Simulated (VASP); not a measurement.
# A slab model of a single sheet of CdI2

Aim: model a single sheet of CdI2 by a slab and find how far its highest filled level lies below the vacuum.

Method: PBEsol; plane waves and PAW (I, Cd), in VASP 6.6.1.

Most raw output is cut from this account.

### Step 1. Set-up

The cell holds 3 atoms: 2 I and 1 Cd. Its edges and angles: a = 4.346 Å, b = 4.346 Å, c = 18.444 Å, α = 90.0°, β = 90.0°, γ = 120.0°. It derives from CdI2. 1 sheet cut from a layered arrangement of the crystal. Vacuum lies along c.

As a file:

```xyz
3
Lattice="4.3463 0.0000 0.0000 -2.1732 3.7640 0.0000 0.0000 0.0000 18.4439" Properties=species:S:1:pos:R:3
I     0.0000    2.5094   10.9439
I     2.1732    1.2547    7.5000
Cd    0.0000    0.0000    9.2216
```

### Step 2. Relaxing the slab

All atoms relax at the fixed cell.

INCAR reads:

```
SYSTEM = CdI2
PREC = Normal
ENCUT = 300
EDIFF = 1E-05
NELM = 120
ISMEAR = 0
SIGMA = 0.05
LREAL = .FALSE.
ALGO = Fast
GGA = PS
NBANDS = 19
LORBIT = 11
LWAVE = .FALSE.
LCHARG = .FALSE.
KPAR = 2
IBRION = 2
NSW = 40
ISIF = 2
EDIFFG = -0.03
POTIM = 0.4
MAXMIX = 40
IDIPOL = 3
LDIPOL = .TRUE.
DIPOL = 0.5 0.5 0.5
```

POSCAR reads:

```
CdI2
1.0
    4.3463284610      0.0000000000      0.0000000000
   -2.1731642310      3.7640308610      0.0000000000
    0.0000000000      0.0000000000     18.4438929012
I Cd
2 1
Direct
    0.3333333330      0.6666666670      0.5933613340
    0.6666666670      0.3333333330      0.4066386660
    0.0000000000      0.0000000000      0.4999806570
```

KPOINTS reads:

```
Automatic mesh
0
Gamma
6 6 1
0 0 0
```

The projector-augmented-wave data sets are I and Cd (PBE family, release 64).

On the command line:

```sh
$ mpirun -np 2 vasp_std
```

It took 18 s on 2 MPI ranks of AMD EPYC 7R43, shared host; peak memory 0.29 GiB; 36 s of CPU time.

The gap is read on the k-mesh alone, so it is an upper bound where the band edges lie off the mesh. The PAW data sets were made with PBE, which is usual practice but a small mismatch for other functionals. The run keeps the 6 symmetry operations of its start, so it cannot find a distortion of lower symmetry.

Relaxation path:

```csv
step,energy less that of the first step (eV),largest force (eV/Å)
1,0.0000,0.3173
2,-0.0072,0.2631
3,-0.0181,0.1437
4,-0.0208,0.1015
5,-0.0229,0.0037
```

The atoms that moved most (Å):

```csv
atom,dx,dy,dz,length
I1,0.000,0.000,-0.070,0.070
I2,0.000,0.000,0.069,0.069
```

Final coordinates:

```cif
data_structure
_symmetry_space_group_name_H-M 'P 1'
_symmetry_Int_Tables_number 1
_cell_length_a 4.3463
_cell_length_b 4.3463
_cell_length_c 18.4439
_cell_angle_alpha 90.000
_cell_angle_beta 90.000
_cell_angle_gamma 120.000
_cell_volume 301.74
loop_
_atom_site_label
_atom_site_type_symbol
_atom_site_fract_x
_atom_site_fract_y
_atom_site_fract_z
_atom_site_occupancy
I1 I 0.33333 0.66667 0.58958 1
I2 I 0.66667 0.33333 0.41040 1
Cd3 Cd 0.00000 0.00000 0.50000 1
```

Numbers from this step:

* electronic cycles: 42
* electrons: 26
* free energy (TOTEN): -6.320 eV
* Fermi energy: -3.348 eV
* labelled metallic, from the levels on this mesh: no
* dipole moment: 0, 0, -1.03e-4 e·Å
* gap on the k-mesh: 2.543 eV
* least direct gap on the k-mesh: 2.670 eV

The run ended after 5 ionic steps, 0.023 eV below its first step, once the forces on the free atoms met EDIFFG = -0.03.

Only the dipole across the slab is computed (IDIPOL = 3); zeros along the plane are no results.

### Step 3. Vacuum level and density of states

A static run writes the electrostatic potential without exchange and correlation (LVHAR), which is flat in the vacuum and gives the level to count from. The dipole correction cancels the field that unlike faces would set up across the vacuum.

INCAR reads:

```
SYSTEM = CdI2
PREC = Normal
ENCUT = 300
EDIFF = 1E-06
NELM = 120
ISMEAR = 0
SIGMA = 0.05
LREAL = .FALSE.
ALGO = Fast
GGA = PS
NBANDS = 26
LORBIT = 11
LWAVE = .TRUE.
LCHARG = .TRUE.
IDIPOL = 3
LDIPOL = .TRUE.
DIPOL = 0.5 0.5 0.5
LVHAR = .TRUE.
LVACPOTAV = .TRUE.
LELF = .TRUE.
NEDOS = 1500
```

POSCAR reads:

```
CdI2
1.0
    4.3463284610      0.0000000000      0.0000000000
   -2.1731642310      3.7640308610      0.0000000000
    0.0000000000      0.0000000000     18.4438929012
I Cd
2 1
Direct
    0.3333333330      0.6666666670      0.5895768949
    0.6666666670      0.3333333330      0.4104000062
    0.0000000000      0.0000000000      0.5000037559
```

KPOINTS is that of step 2.

KPOINTS_OPT reads:

```
Line mode
14
Line-mode
Reciprocal
  0.00000000   0.00000000   0.00000000 GAMMA
  0.50000000   0.00000000   0.00000000 M

  0.50000000   0.00000000   0.00000000 M
  0.33333333   0.33333333   0.00000000 K

  0.33333333   0.33333333   0.00000000 K
  0.00000000   0.00000000   0.00000000 GAMMA
```

On the command line:

```sh
$ mpirun -np 2 vasp_std
```

Wall time 26 s (2 MPI ranks); peak memory 0.26 GiB; 50 s of CPU time.

This step gave:

* electronic cycles: 16
* Fermi energy: -3.339 eV
* least gap on mesh and path: 2.541 eV
* least direct gap on mesh and path: 2.669 eV
* dipole moment: 0, 0, -1.04e-4 e·Å
* vacuum levels: 2.914, 2.915 eV
* ionisation potentials of the upper and lower face: 6.481, 6.482 eV
* electron affinities of the upper and lower face: 3.940, 3.941 eV

Electronic bands along the path, in eV, zero at the valence-band top; v1 is the highest filled band, c1 the lowest empty one:

```csv
point,v4,v3,v2,v1,c1,c2,c3,c4
Γ,-0.31,-0.31,-0.04,-0.04,2.77,4.36,6.10,6.10
0.46 of the way,-0.94,-0.86,-0.40,-0.02,3.25,5.11,6.19,6.48
M,-1.36,-1.29,-0.29,-0.13,2.54,5.15,6.46,6.62
0.46 of the way,-1.78,-1.38,-0.40,-0.26,2.95,5.85,6.53,6.81
K,-2.22,-1.82,-0.40,-0.40,3.26,6.40,6.40,7.61
0.46 of the way,-1.66,-0.82,-0.51,-0.19,3.32,5.85,6.04,6.55
Γ,-0.31,-0.31,-0.04,-0.04,2.77,4.36,6.10,6.10
```

Of the projections kept (I, Cd), the largest for each band there; the rest of the weight can lie on other orbitals:

```csv
point,v4,v3,v2,v1,c1,c2,c3,c4
Γ,I 0.96,I 0.96,I 0.92,I 0.92,I 0.51,Cd 0.51,Cd 0.63,Cd 0.63
M,I 0.91,I 0.94,I 0.93,I 0.92,Cd 0.58,I 0.61,I 0.74,I 0.55
K,I 0.87,I 0.90,I 0.93,I 0.93,I 0.50,I 0.62,I 0.62,I 0.55
Γ,I 0.96,I 0.96,I 0.92,I 0.92,I 0.51,Cd 0.51,Cd 0.63,Cd 0.63
```

The density of states has structure finer than the step of the table below, so its rows give means over 0.5 eV, whole bins alone (the curve runs from -12.0 to 10.5 eV). Peaks (eV: height): total -11.23: 23.7, -7.12: 46.8, -0.45: 13.7, 6.42: 13.8; I s -11.70: 2.44, -11.23: 17.2; I p -1.80: 4.84, -1.30: 4.75, -0.45: 7.22, -0.22: 5.91; Cd s -3.62: 1.34, 2.89: 0.981, 3.07: 2.14, 3.29: 1.56; Cd p 5.78: 0.764, 5.92: 1.04, 6.42: 1.43, 7.00: 1.21.

Table of density of states by energy, zero at the valence-band top; means over each step; values in states/eV/cell:

```csv
energy (eV),total,I s,I p,Cd s,Cd p,Cd d
-11.5,4.19,2.98,0.00714,0.0323,0.0142,0.0481
-11.0,3.76,2.73,0.00300,0.00165,0.0126,0.0909
-10.5,0,0,0,0,0,0
-10.0,0,0,0,0,0,0
-9.5,0,0,0,0,0,0
-9.0,0,0,0,0,0,0
-8.5,0,0,0,0,0,0
-8.0,0,0,0,0,0,0
-7.5,4.83,0.0139,0.0586,4.9e-4,5.3e-4,4.41
-7.0,15.3,0.128,0.0730,0.00244,0.00165,14.2
-6.5,0,0,0,0,0,0
-6.0,0,0,0,0,0,0
-5.5,0,0,0,0,0,0
-5.0,0,0,0,0,0,0
-4.5,0,0,0,0,0,0
-4.0,0.0371,3.8e-4,0.00985,0.00657,0,9.4e-4
-3.5,2.83,0.0608,0.755,0.520,2.3e-4,0.0357
-3.0,1.15,0.0626,0.326,0.180,0.00156,0.0149
-2.5,2.16,0.0141,0.842,9.0e-5,0.0952,0.0211
-2.0,2.53,0.0110,1.06,0.00528,0.102,0.0389
-1.5,3.18,0.0104,1.46,0.00661,0.117,0.0254
-1.0,2.07,0.00495,0.995,0.00379,0.0685,0.0234
-0.5,6.31,0.00898,3.33,0.00510,0.0622,0.174
0.0,3.81,5.2e-4,2.14,3.0e-4,0.00373,0.147
0.5,0,0,0,0,0,0
1.0,0,0,0,0,0,0
1.5,0,0,0,0,0,0
2.0,0,0,0,0,0,0
2.5,0.354,0.00657,0.0597,0.100,0,0.00317
3.0,2.35,0.0360,0.539,0.667,0.00946,0.0108
3.5,1.31,0.0379,0.346,0.374,0.00498,0.00465
4.0,8.3e-4,6.8e-5,0,0,1.1e-4,0
4.5,0.114,0.00984,1.0e-4,0,0.0153,0
5.0,1.49,0.0992,0.0514,0.00305,0.178,0.00115
5.5,0.421,0.0212,0.0240,0.00240,0.0474,7.7e-4
6.0,3.60,0.157,0.258,0.00911,0.391,0.00627
6.5,5.76,0.0513,0.286,0.00325,0.552,0.0387
7.0,6.44,0.0279,0.381,0.0100,0.558,0.0882
7.5,2.33,0.00605,0.160,0.00532,0.0981,0.0266
8.0,3.27,0.0106,0.169,0.0115,0.0432,0.0397
8.5,6.89,0.0210,0.460,0.0335,0.101,0.0766
9.0,4.47,0.0168,0.255,0.0132,0.0535,0.0789
9.5,5.74,0.0194,0.232,0.0182,0.109,0.0380
10.0,3.60,0.0127,0.0473,0.00825,0.0554,0.0458
```

Zero at the Fermi level. Planar average of the electrostatic potential against height:

```csv
height (Å),planar average of the electrostatic potential (eV)
0.0,6.26
0.5,6.26
1.0,6.26
1.5,6.26
2.0,6.26
2.5,6.26
3.0,6.26
3.5,6.26
4.0,6.26
4.5,6.25
5.0,6.24
5.5,6.15
6.0,5.78
6.5,4.21
7.0,-3.15
7.5,-9.55
8.0,-6.79
8.5,-0.669
9.0,-0.0750
9.5,-0.0634
10.0,-1.11
10.5,-7.52
11.0,-9.21
11.5,-2.06
12.0,4.54
12.5,5.85
13.0,6.17
13.5,6.24
14.0,6.25
14.5,6.26
15.0,6.26
15.5,6.26
16.0,6.26
16.5,6.26
17.0,6.26
17.5,6.26
18.0,6.26
```

Density of states in the PAW spheres, an atom over height of the layer and energy from the Fermi level.

Ten even steps from '_' (0.00 states/eV) to '@' (2.03 states/eV), each cell a mean:
```
______
______
______
**__**
@@..@@
%%..%%
..__..
::__::
**..**
..__..
==..==
______
::__::
..__..
______
......
..::..
::--::
______
______
______
______
```
Columns: height of the layer (Å) from 7.6 to 10.9; rows upwards: energy from the Fermi level (eV) from -4.9 to 0.5.

Electrostatic potential energy in the ca plane at fractional y = 0.000, with atoms of Cd within 0.2 Å of it. With pseudopotentials it is smooth inside the atoms' cores, unlike the true potential.

Ten even steps from '0' (-13 eV) to '9' (3 eV), each cell a mean:
```
99999999999999999984000026899999999999999999
99999999999999999986200147899999999999999999
99999999999999999887654578889999999999999999
99999999999999998767888877678999999999999999
99999999999999997656888875578999999999999999
99999999999999998666888876678999999999999999
99999999999999998777777777789999999999999999
99999999999999999887522368899999999999999999
99999999999999999985100037899999999999999999
99999999999999999984000016899999999999999999
```
Columns run along c (18.4 Å; values clipped at the 3rd and 97th percentile), rows up along a (4.3 Å). Atoms in or near the plane, at fractional coordinates: Cd at (0.50, 0.00).

Valence density in the ca plane at fractional y = 0.000, with atoms of Cd within 0.2 Å of it. It is the smooth field of the valence electrons, not physical close to the nuclei.

Ten steps, logarithmic in the rise over the least value, from '0' (0.0 e/Å³) to '9' (8.1 e/Å³), each cell a mean:
```
00000000000000000013689741000000000000000000
00000000000000000112466531100000000000000000
00000000000000001122223222110000000000000000
00000000000000011222211122221000000000000000
00000000000000012332211123321000000000000000
00000000000000012232211123321000000000000000
00000000000000001222222222211000000000000000
00000000000000000112344321110000000000000000
00000000000000000012578631100000000000000000
00000000000000000013699841000000000000000000
```
Columns run along c (18.4 Å), rows up along a (4.3 Å). Atoms in or near the plane, at fractional coordinates: Cd at (0.50, 0.00).

ELF in the ca plane at fractional y = 0.000, with atoms of Cd within 0.2 Å of it. It is the smooth field of the valence electrons, not physical close to the nuclei.

Ten even steps from '0' (0.00) to '9' (0.81), each cell a mean:
```
00000000000000000011200121100000000000000000
00000000000001111222222222221120000000000000
00000000000022135664222235664330000000000000
00000000000012468997422368997541000000000000
00000000000013579999633479998752000000000000
00000000000004579998533479998645000000000000
00000000000003457876322247876424000000000000
00000000000001323432222223432111000000000000
00000000000000000111211221100010000000000000
00000000000000010012200121000100000000000000
```
Columns run along c (18.4 Å), rows up along a (4.3 Å). Atoms in or near the plane, at fractional coordinates: Cd at (0.50, 0.00).

The density of states holds every band computed, so its fall toward the upper end of the range is no gap.

The map of layer states is cut here 0.5 eV above the Fermi level, so it leaves out the states above that, and it starts at -5 eV, leaving out a taller peak below that would set the scale.

The vacuum level lies 6.48 eV above the highest filled level at the upper face; both faces agree, as the slab has next to no dipole.

The program found no field-free point at its default tolerance, but its printed level agrees with the flat part of the planar average.

### Step 4. Tunnelling image, filled states within 1 eV

A partial density over this window, at constant height above the top atom, is the Tersoff-Hamann picture of a tunnelling image.

INCAR reads:

```
SYSTEM = CdI2
PREC = Normal
ENCUT = 300
EDIFF = 1E-05
NELM = 120
ISMEAR = 0
SIGMA = 0.05
LREAL = .FALSE.
ALGO = Fast
GGA = PS
NBANDS = 26
LWAVE = .FALSE.
LCHARG = .FALSE.
ISTART = 1
LPARD = .TRUE.
NBMOD = -2
EINT = -4.567 -3.547
LSEPB = .FALSE.
LSEPK = .FALSE.
```

POSCAR is that of step 3.

KPOINTS is that of step 3.

The run starts from files that an earlier step left in the folder.

On the command line:

```sh
$ mpirun -np 2 vasp_std
```

Run time: 1.6 s. Hardware: 2 MPI ranks; 2 s of CPU time.

Local density of states in the window along a and b. Constant height, 2.5 Å above the top atom.

Ten even steps from '_' (0.22 × 1e-3 e/Å³) to '@' (2.88 × 1e-3 e/Å³), each cell a mean:
```
______________......::::::--------====--------::::::......______________
__________......::::----======++++++++======----::::......______________
______......::::----==++++++**********++++====----::::....______________
____....::::----==++++**############****++++==----::......______________
__....::::--==++++**####%%%%%%%%%%####**++++==--::::......______________
....::----==++**####%%@@@@@@@@@@%%%%##**++====--::::....______________..
..::----==++**##%%%%@@@@@@@@@@@@%%####**++==--::::....______________....
::::--==++**####%%@@@@@@@@@@@@%%%%##**++==----::......______________....
::--====++**##%%%%@@@@@@@@@@%%####**++==----::......______________....::
----==++++**####%%%%%%%%%%####**++++==--::::......______________......::
----==++++****############****++====--::::....__________________......::
----====++++**********++++++==----::::......____________________....::::
::----======++++++++======----::::......________________________......::
::::--------======--------::::......____________________________......::
::::::::::::::::::::::::........__________________________________......
......::::::::::............______________________________________......
....................__________________________________________________..
________________________________________________________________________
________________________________________________________________________
______________________________......................____________________
______________________..............::::::..............________________
__________________........::::::::::::::::::::::::......________________
```
Columns: along a (fractional) from 0 to 0.972; rows upwards: along b (fractional) from 0 to 0.972.

Partial charge density in the ca plane at fractional y = 0.000, with atoms of Cd within 0.2 Å of it. It is the smooth field of the valence electrons, not physical close to the nuclei.

Ten even steps from '0' (0.00 Å⁻³) to '9' (0.17 Å⁻³), each cell a mean:
```
00000000000000000000167300000000000000000000
00000000000000000000011100000000000000000000
00000000000000001221100012211000000000000000
00000000000000012443100124431000000000000000
00000000000000013554200135542100000000000000
00000000000000013454200135542100000000000000
00000000000000012332100023321000000000000000
00000000000000000111000001110000000000000000
00000000000000000000134200000000000000000000
00000000000000000000179300000000000000000000
```
Columns run along c (18.4 Å), rows up along a (4.3 Å). Atoms in or near the plane, at fractional coordinates: Cd at (0.50, 0.00).

Shared out to the nearest atoms, the partial charge density (by size) has 92 % on I; its largest share on one atom is 46 % (I2), and it takes 2 of the 3 atoms to pass 80 %.

Between its 5th and 95th percentile the partial density varies by a factor of 9.2, which sets the contrast of the image.

(Continued in part 2 of 2.)

[Lines on the potential files, build, host, timing and source positions are cut from VASP's logs without a mark.]

[Logs are printed without paths, hosts, clocks, repeated set-up lines and the standing remarks that a program may print on its own settings, such as how far it seeks lower states.]

[Hosts, paths, dates, database ids (printed as entryN), source tags and the programs' standing remarks are cut or masked in the printed files.]

[In band tables of VASP the shares of atoms and orbitals are scaled to a sum of 1 inside the atoms' spheres.]

[Runs that stopped without an error message from VASP are left out.]
